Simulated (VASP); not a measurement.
# LuZr (P-6m2) in VASP: single point with LDA

Aim: the single point of LuZr with LDA.

Everything below comes from runs of VASP 6.6.1. Logs are shortened: lines on timing, memory, paths and dates and some standing lists are left out, and cuts for length are marked.

### 1 The cell of the first run

The structure is hexagonal, space group P-6m2 (No. 187). The conventional cell has a = 3.372 Å, b = 3.372 Å, c = 5.261 Å, α = 90.00°, β = 90.00°, γ = 120.00°. Within 4.3 Å of Lu (site symmetry -6m2) lie 6 Zr at 3.27 Å and 6 Lu at 3.37 Å. Within 4.3 Å of Zr (site symmetry -6m2) lie 6 Lu at 3.27 Å and 6 Zr at 3.37 Å.

### 2 Single point, LDA

Input file INCAR:

```
PREC     = Accurate       # precision mode
ENCUT    = 600            # plane-wave cutoff, eV
EDIFF    = 1E-6           # SCF threshold, eV
ISMEAR   = -1             # smearing method
SIGMA    = 0.1            # smearing width, eV
LREAL    = F              # projectors in reciprocal space
LASPH    = T              # aspherical terms in the spheres
NELM     = 120            # most SCF steps
ALGO     = Normal         # electronic algorithm
ISIF     = 2              # what is computed and relaxed
LWAVE    = F              # write WAVECAR
LCHARG   = F              # write CHGCAR
GGA      = CA             # functional
NBANDS   = 26             # bands
GGA_COMPAT= F
```

Input file KPOINTS:

```
Automatic mesh
0
Gamma
  15 15 8
```

Input file POSCAR:

```
LuZr
1.0
    3.3717317800      0.0000000000      0.0000000000
   -1.6858658900      2.9200053700      0.0000000000
    0.0000000000      0.0000000000      5.2614719100
Lu Zr
1 1
Direct
    0.0000000000      0.0000000000      0.0000000000
    0.3333333333      0.6666666667      0.5000000000
```

Potentials or basis: VASP PAW PBE potentials, release 64 (Lu, Zr_sv).

Started as:

```
$ cat potpaw_PBE.64/Lu/POTCAR potpaw_PBE.64/Zr_sv/POTCAR > POTCAR
$ mpirun -np 1 vasp_std > vasp.out
```

OUTCAR:

```text
PREC = Accurate
   ENCUT = 600
   EDIFF = 1E-6
   ISMEAR = -1
   LREAL = F
   LASPH = T
   NELM = 120
   ISIF = 2
   GGA = CA

 ion  position               nearest neighbor table
   1  0.000  0.000  0.000-   2 3.27   2 3.27   2 3.27   2 3.27   2 3.27   2 3.27
   2  0.333  0.667  0.500-   1 3.27   1 3.27   1 3.27   1 3.27   1 3.27   1 3.27

  LATTYP: Found a hexagonal cell.
 ALAT       =     3.3717317800
 C/A-ratio  =     1.5604657349

  Lattice vectors:

 A1 = (   3.3717317800,   0.0000000000,   0.0000000000)
 A2 = (  -1.6858658900,   2.9200053700,   0.0000000000)
 A3 = (   0.0000000000,   0.0000000000,   5.2614719100)

Analysis of symmetry for initial positions (statically):
=====================================================================
 Subroutine PRICEL returns:
 Original cell was already a primitive cell.

 Routine SETGRP: Setting up the symmetry group for a
 hexagonal supercell.

 Subroutine GETGRP returns: Found 12 space group operations
 (whereof 12 operations were pure point group operations)
 out of a pool of 24 trial point group operations.

The static configuration has the point symmetry D_3h.

Analysis of symmetry for dynamics (positions and initial velocities):
=====================================================================
 Subroutine PRICEL returns:
 Original cell was already a primitive cell.

 Routine SETGRP: Setting up the symmetry group for a
 hexagonal supercell.

 Subroutine GETGRP returns: Found 12 space group operations
 (whereof 12 operations were pure point group operations)
 out of a pool of 24 trial point group operations.

The dynamic configuration has the point symmetry D_3h.

 Subroutine INISYM returns: Found 12 space group operations
 (whereof 12 operations are pure point group operations),
 and found     1 'primitive' translations

----------------------------------------------------------------------------------------

                                     Primitive cell

  volume of cell :      51.8017

  direct lattice vectors                    reciprocal lattice vectors
     3.371731780  0.000000000  0.000000000     0.296583496  0.171232562  0.000000000
    -1.685865890  2.920005370  0.000000000     0.000000000  0.342465124  0.000000000
     0.000000000  0.000000000  5.261471910     0.000000000  0.000000000  0.190060884

  length of vectors
     3.371731780  3.371731775  5.261471910     0.342465123  0.342465124  0.190060884

  position of ions in fractional coordinates (direct lattice)
     0.000000000  0.000000000  0.000000000
     0.333333333  0.666666667  0.500000000

  ion indices of the primitive-cell ions
   primitive index   ion index
                 1           1
                 2           2

----------------------------------------------------------------------------------------

 KPOINTS: Automatic mesh

Automatic generation of k-mesh.
 Grid dimensions read from file:
 generate k-points for:   15   15    8

 Generating k-lattice:

  Cartesian coordinates                     Fractional coordinates (reciprocal lattice)
     0.019772233  0.011415504  0.000000000     0.066666667  0.000000000  0.000000000
     0.000000000  0.022831008  0.000000000     0.000000000  0.066666667  0.000000000
     0.000000000  0.000000000  0.023757610     0.000000000  0.000000000  0.125000000

  Length of vectors
     0.022831008  0.022831008  0.023757610

  Shift w.r.t. Gamma in fractional coordinates (k-lattice)
     0.000000000  0.000000000  0.000000000

 Subroutine IBZKPT returns following result:
 ===========================================

 Found    135 irreducible k-points:

 Following reciprocal coordinates:
            Coordinates               Weight
  0.000000  0.000000  0.000000      1.000000
  0.066667  0.000000  0.000000      6.000000
  0.133333  0.000000  0.000000      6.000000
  0.200000  0.000000  0.000000      6.000000
  0.266667  0.000000  0.000000      6.000000
  0.333333  0.000000  0.000000      6.000000
[... 16 lines left out ...]
  0.333333  0.200000  0.000000     12.000000
  0.400000  0.200000  0.000000      6.000000
 [... further k-points ...]
   k-points           NKPTS =    135   k-points in BZ     NKDIM =    135   number of bands    NBANDS=     26
   number of dos      NEDOS =    301   number of ions     NIONS =      2
   total plane-waves  NPLWV =  32928
   dimension x,y,z NGX =    28 NGY =   28 NGZ =   42
   dimension x,y,z NGXF=    56 NGYF=   56 NGZF=   84
   ions per type =               1   1
   NGX,Y,Z   is equivalent  to a cutoff of  13.81, 13.81, 13.27 a.u.
   NGXF,Y,Z  is equivalent  to a cutoff of  27.61, 27.61, 26.54 a.u.
 SYSTEM =  unknown system
   PREC   = accura    normal or accurate (medium, high low for compatibility)
   ISTART =      0    job   : 0-new  1-cont  2-samecut
   ICHARG =      2    charge: 1-file 2-atom 10-const
   ISPIN  =      1    spin polarized calculation?
   LNONCOLLINEAR =      F non collinear calculations
   LSORBIT =      F    spin-orbit coupling
   LASPH  =      T    aspherical Exc in radial PAW
   ENCUT  =  600.0 eV  44.10 Ry    6.64 a.u.   6.73  6.73 10.51*2*pi/ulx,y,z
   NELM   =    120;   NELMIN=  2; NELMDL= -5     # of ELM steps
   EDIFF  = 0.1E-05   stopping-criterion for ELM
   LREAL  =      F    real-space projection
   EDIFFG = 0.1E-04   stopping-criterion for IOM
   NSW    =      0    number of steps for IOM
   IBRION =     -1    ionic relax: 0-MD 1-quasi-New 2-CG
   NFREE  =      0    steps in history (QN), initial steepest desc. (CG)
   ISIF   =      2    stress and relaxation
   ISYM   =      2    0-nonsym 1-usesym 2-fastsym
   POTIM  = 0.5000    time-step for ionic-motion
   TEBEG  =    0.0;   TEEND  =   0.0 temperature during run
   PSTRESS=    0.0 pullay stress
   NELECT =      37.0000    total number of electrons
   NUPDOWN=      -1.0000    fix difference up-down
   EMIN   =  10.00;   EMAX   =-10.00  energy-range for DOS
   EFERMI =   0.00;   METHOD = LEGACY
   ISMEAR =    -1;   SIGMA  =   0.10  broadening in eV -4-tet -1-fermi 0-gaus
   EFERMI_NEDOS =   21; number of points for ismear=-14 and -15
   IALGO  =     38    algorithm
   IMIX   =      4    mixing-type and parameters
     AMIX     =   0.40;   BMIX     =  1.00
     AMIX_MAG =   1.60;   BMIX_MAG =  1.00
  volume/ion in A,a.u.               =      25.90       174.79
  Fermi-wavevector in a.u.,A,eV,Ry     =   1.463392  2.765410 29.137108  2.141517
  Thomas-Fermi vector in A             =   2.579493
   LORBIT       =      0    0 simple, 1 ext, 2 COOP (PROOUT), +10 PAW based schemes
   GGA     = CA    functional components
   LHFCALC =     F    Hartree Fock is set to
   AEXX    =    0.0000 exact exchange contribution
   IVDW    =     0    specifies the selected vdW correction
   LEPSILON=     F    determine dielectric tensor
   LRPA    =     F    only Hartree local field effects (RPA)
 non-spin polarized calculation
  energy-cutoff  :      600.00
  volume of cell :       51.80
 maximum number of plane-waves:      1749
 NGX is ok and might be reduce to    28
   NGX = 13   NGY = 13   NGZ = 21

 number of electron      37.0000005 magnetization

 Free energy of the ion-electron system (eV)
  ---------------------------------------------------
  ext. energy  EPLUGINS =         0.00000000
  ---------------------------------------------------
  free energy    TOTEN  =       -14.39856522 eV

  energy without entropy =      -14.30674861  energy(sigma->0) =      -14.35265692

 E-fermi :   4.8759     XC(G=0): -11.1944

 val. band max:        4.8747546619   @ k =   0.3333   0.0000   0.5000
 cond. band min:       4.8770685900   @ k =   0.2667   0.1333   0.3750
 fundamental gap:      0.0023139281
 Fermi energy:         4.8758979404

 k-point     1 :       0.0000    0.0000    0.0000
  band No.  band energies     occupation
      1     -50.6868      2.00000
      2     -43.6375      2.00000
      3     -22.1413      2.00000
      4     -21.5462      2.00000
      5     -21.5462      2.00000
      6     -21.3077      2.00000
[... 18 lines left out ...]
     25       7.6206      0.00000
     26      10.4114      0.00000

 k-point     2 :       0.0667    0.0000    0.0000
  band No.  band energies     occupation
      1     -50.6856      2.00000
      2     -43.6354      2.00000
      3     -22.1315      2.00000
      4     -21.5666      2.00000
      5     -21.5522      2.00000
      6     -21.3303      2.00000
[... 18 lines left out ...]
     25       7.7328      0.00000
     26      10.4823      0.00000

 k-point     3 :       0.1333    0.0000    0.0000
  band No.  band energies     occupation
      1     -50.6821      2.00000
      2     -43.6293      2.00000
      3     -22.1031      2.00000
      4     -21.6240      2.00000
      5     -21.5689      2.00000
      6     -21.3934      2.00000
[... 18 lines left out ...]
     25       8.0642      0.00000
     26      10.6326      0.00000

 k-point     4 :       0.2000    0.0000    0.0000
  band No.  band energies     occupation
      1     -50.6769      2.00000
      2     -43.6203      2.00000
      3     -22.0589      2.00000
      4     -21.7082      2.00000
      5     -21.5933      2.00000
      6     -21.4842      2.00000
[... 18 lines left out ...]
     25       8.5986      0.00000
     26      10.8150      0.00000
[... 496 lines left out ...]
      1     -50.6596      2.00000
      2     -43.5902      2.00000
      3     -21.9163      2.00000
      4     -21.8783      2.00000
      5     -21.7802      2.00000
      6     -21.6582      2.00000
[... 18 lines left out ...]
     25      10.7069      0.00000
     26      11.0739      0.00000

 k-point    23 :       0.3333    0.2000    0.0000
  band No.  band energies     occupation
      1     -50.6567      2.00000
      2     -43.5853      2.00000
      3     -21.9505      2.00000
      4     -21.8379      2.00000
      5     -21.7928      2.00000
      6     -21.6996      2.00000
[... 18 lines left out ...]
     25      10.6777      0.00000
     26      11.2736      0.00000

 k-point    24 :       0.4000    0.2000    0.0000
  band No.  band energies     occupation
      1     -50.6557      2.00000
      2     -43.5835      2.00000
      3     -21.9629      2.00000
      4     -21.8220      2.00000
      5     -21.7925      2.00000
      6     -21.7187      2.00000
[... 18 lines left out ...]
     25      10.6673      0.00000
     26      11.3822      0.00000

 [... further k-points ...]

------------------------ aborting loop because EDIFF is reached ----------------------------------------

  FORCE on cell =-STRESS in cart. coord.  units (eV):
  Direction    XX          YY          ZZ          XY          YZ          ZX
  --------------------------------------------------------------------------------------
  -------------------------------------------------------------------------------------
  Total       -1.9549978     -1.9549978     -1.7798179      0.0000000      0.0000000     -0.0000000
  in kB      -60.4662365    -60.4662362    -55.0480862      0.0000000      0.0000000     -0.0000000
  external PRESSURE =     -58.6601863 kB  Pullay stress =       0.0000000 kB

 VOLUME and BASIS-vectors are now :
 -----------------------------------------------------------------------------
  energy-cutoff  :      600.00
  volume of cell :       51.80
      direct lattice vectors                 reciprocal lattice vectors
     3.371731780  0.000000000  0.000000000     0.296583496  0.171232562  0.000000000
    -1.685865890  2.920005370  0.000000000     0.000000000  0.342465124  0.000000000
     0.000000000  0.000000000  5.261471910     0.000000000  0.000000000  0.190060884

 POSITION                                       TOTAL-FORCE (eV/Angst)
 -----------------------------------------------------------------------------------
      0.00000      0.00000      0.00000        -0.000000      0.000000      0.000000
     -0.00000      1.94667      2.63074         0.000000     -0.000000      0.000000
 -----------------------------------------------------------------------------------
    total drift:                                0.000000     -0.000000     -0.000000

  FREE ENERGIE OF THE ION-ELECTRON SYSTEM (eV)
  ---------------------------------------------------
  free  energy   TOTEN  =       -14.3985652239 eV

  energy  without entropy=      -14.3067486061  energy(sigma->0) =      -14.35265692
```

Wall time 3.3 min (1 thread of Intel Xeon 8481C, shared host); peak memory 0.34 GiB.

Results:

| Quantity | Value |
| --- | --- |
| Free energy | -14.3986 eV |
| Pressure | -5.9 GPa |
| Band gap on the k mesh | zero (an odd number of electrons rules out a gap without spin polarisation) |

Levels at points of the mesh, in eV from the Fermi level:
```
           k point  band 16  band 17  band 18  band 19  band 20  band 21  band 22  band 23
(0.00, 0.00, 0.00)    -4.62    -2.54     1.18     1.18     1.26     1.96     2.44     2.44
(0.00, 0.00, 0.50)    -4.31    -3.64     0.29     0.99     0.99     1.33     1.67     1.67
```

Caveat: the cell stands under tension; the PAW data sets were made with another functional, which shifts forces and pressure a little; spin-orbit coupling is left out, which moves the levels of the heavy elements.
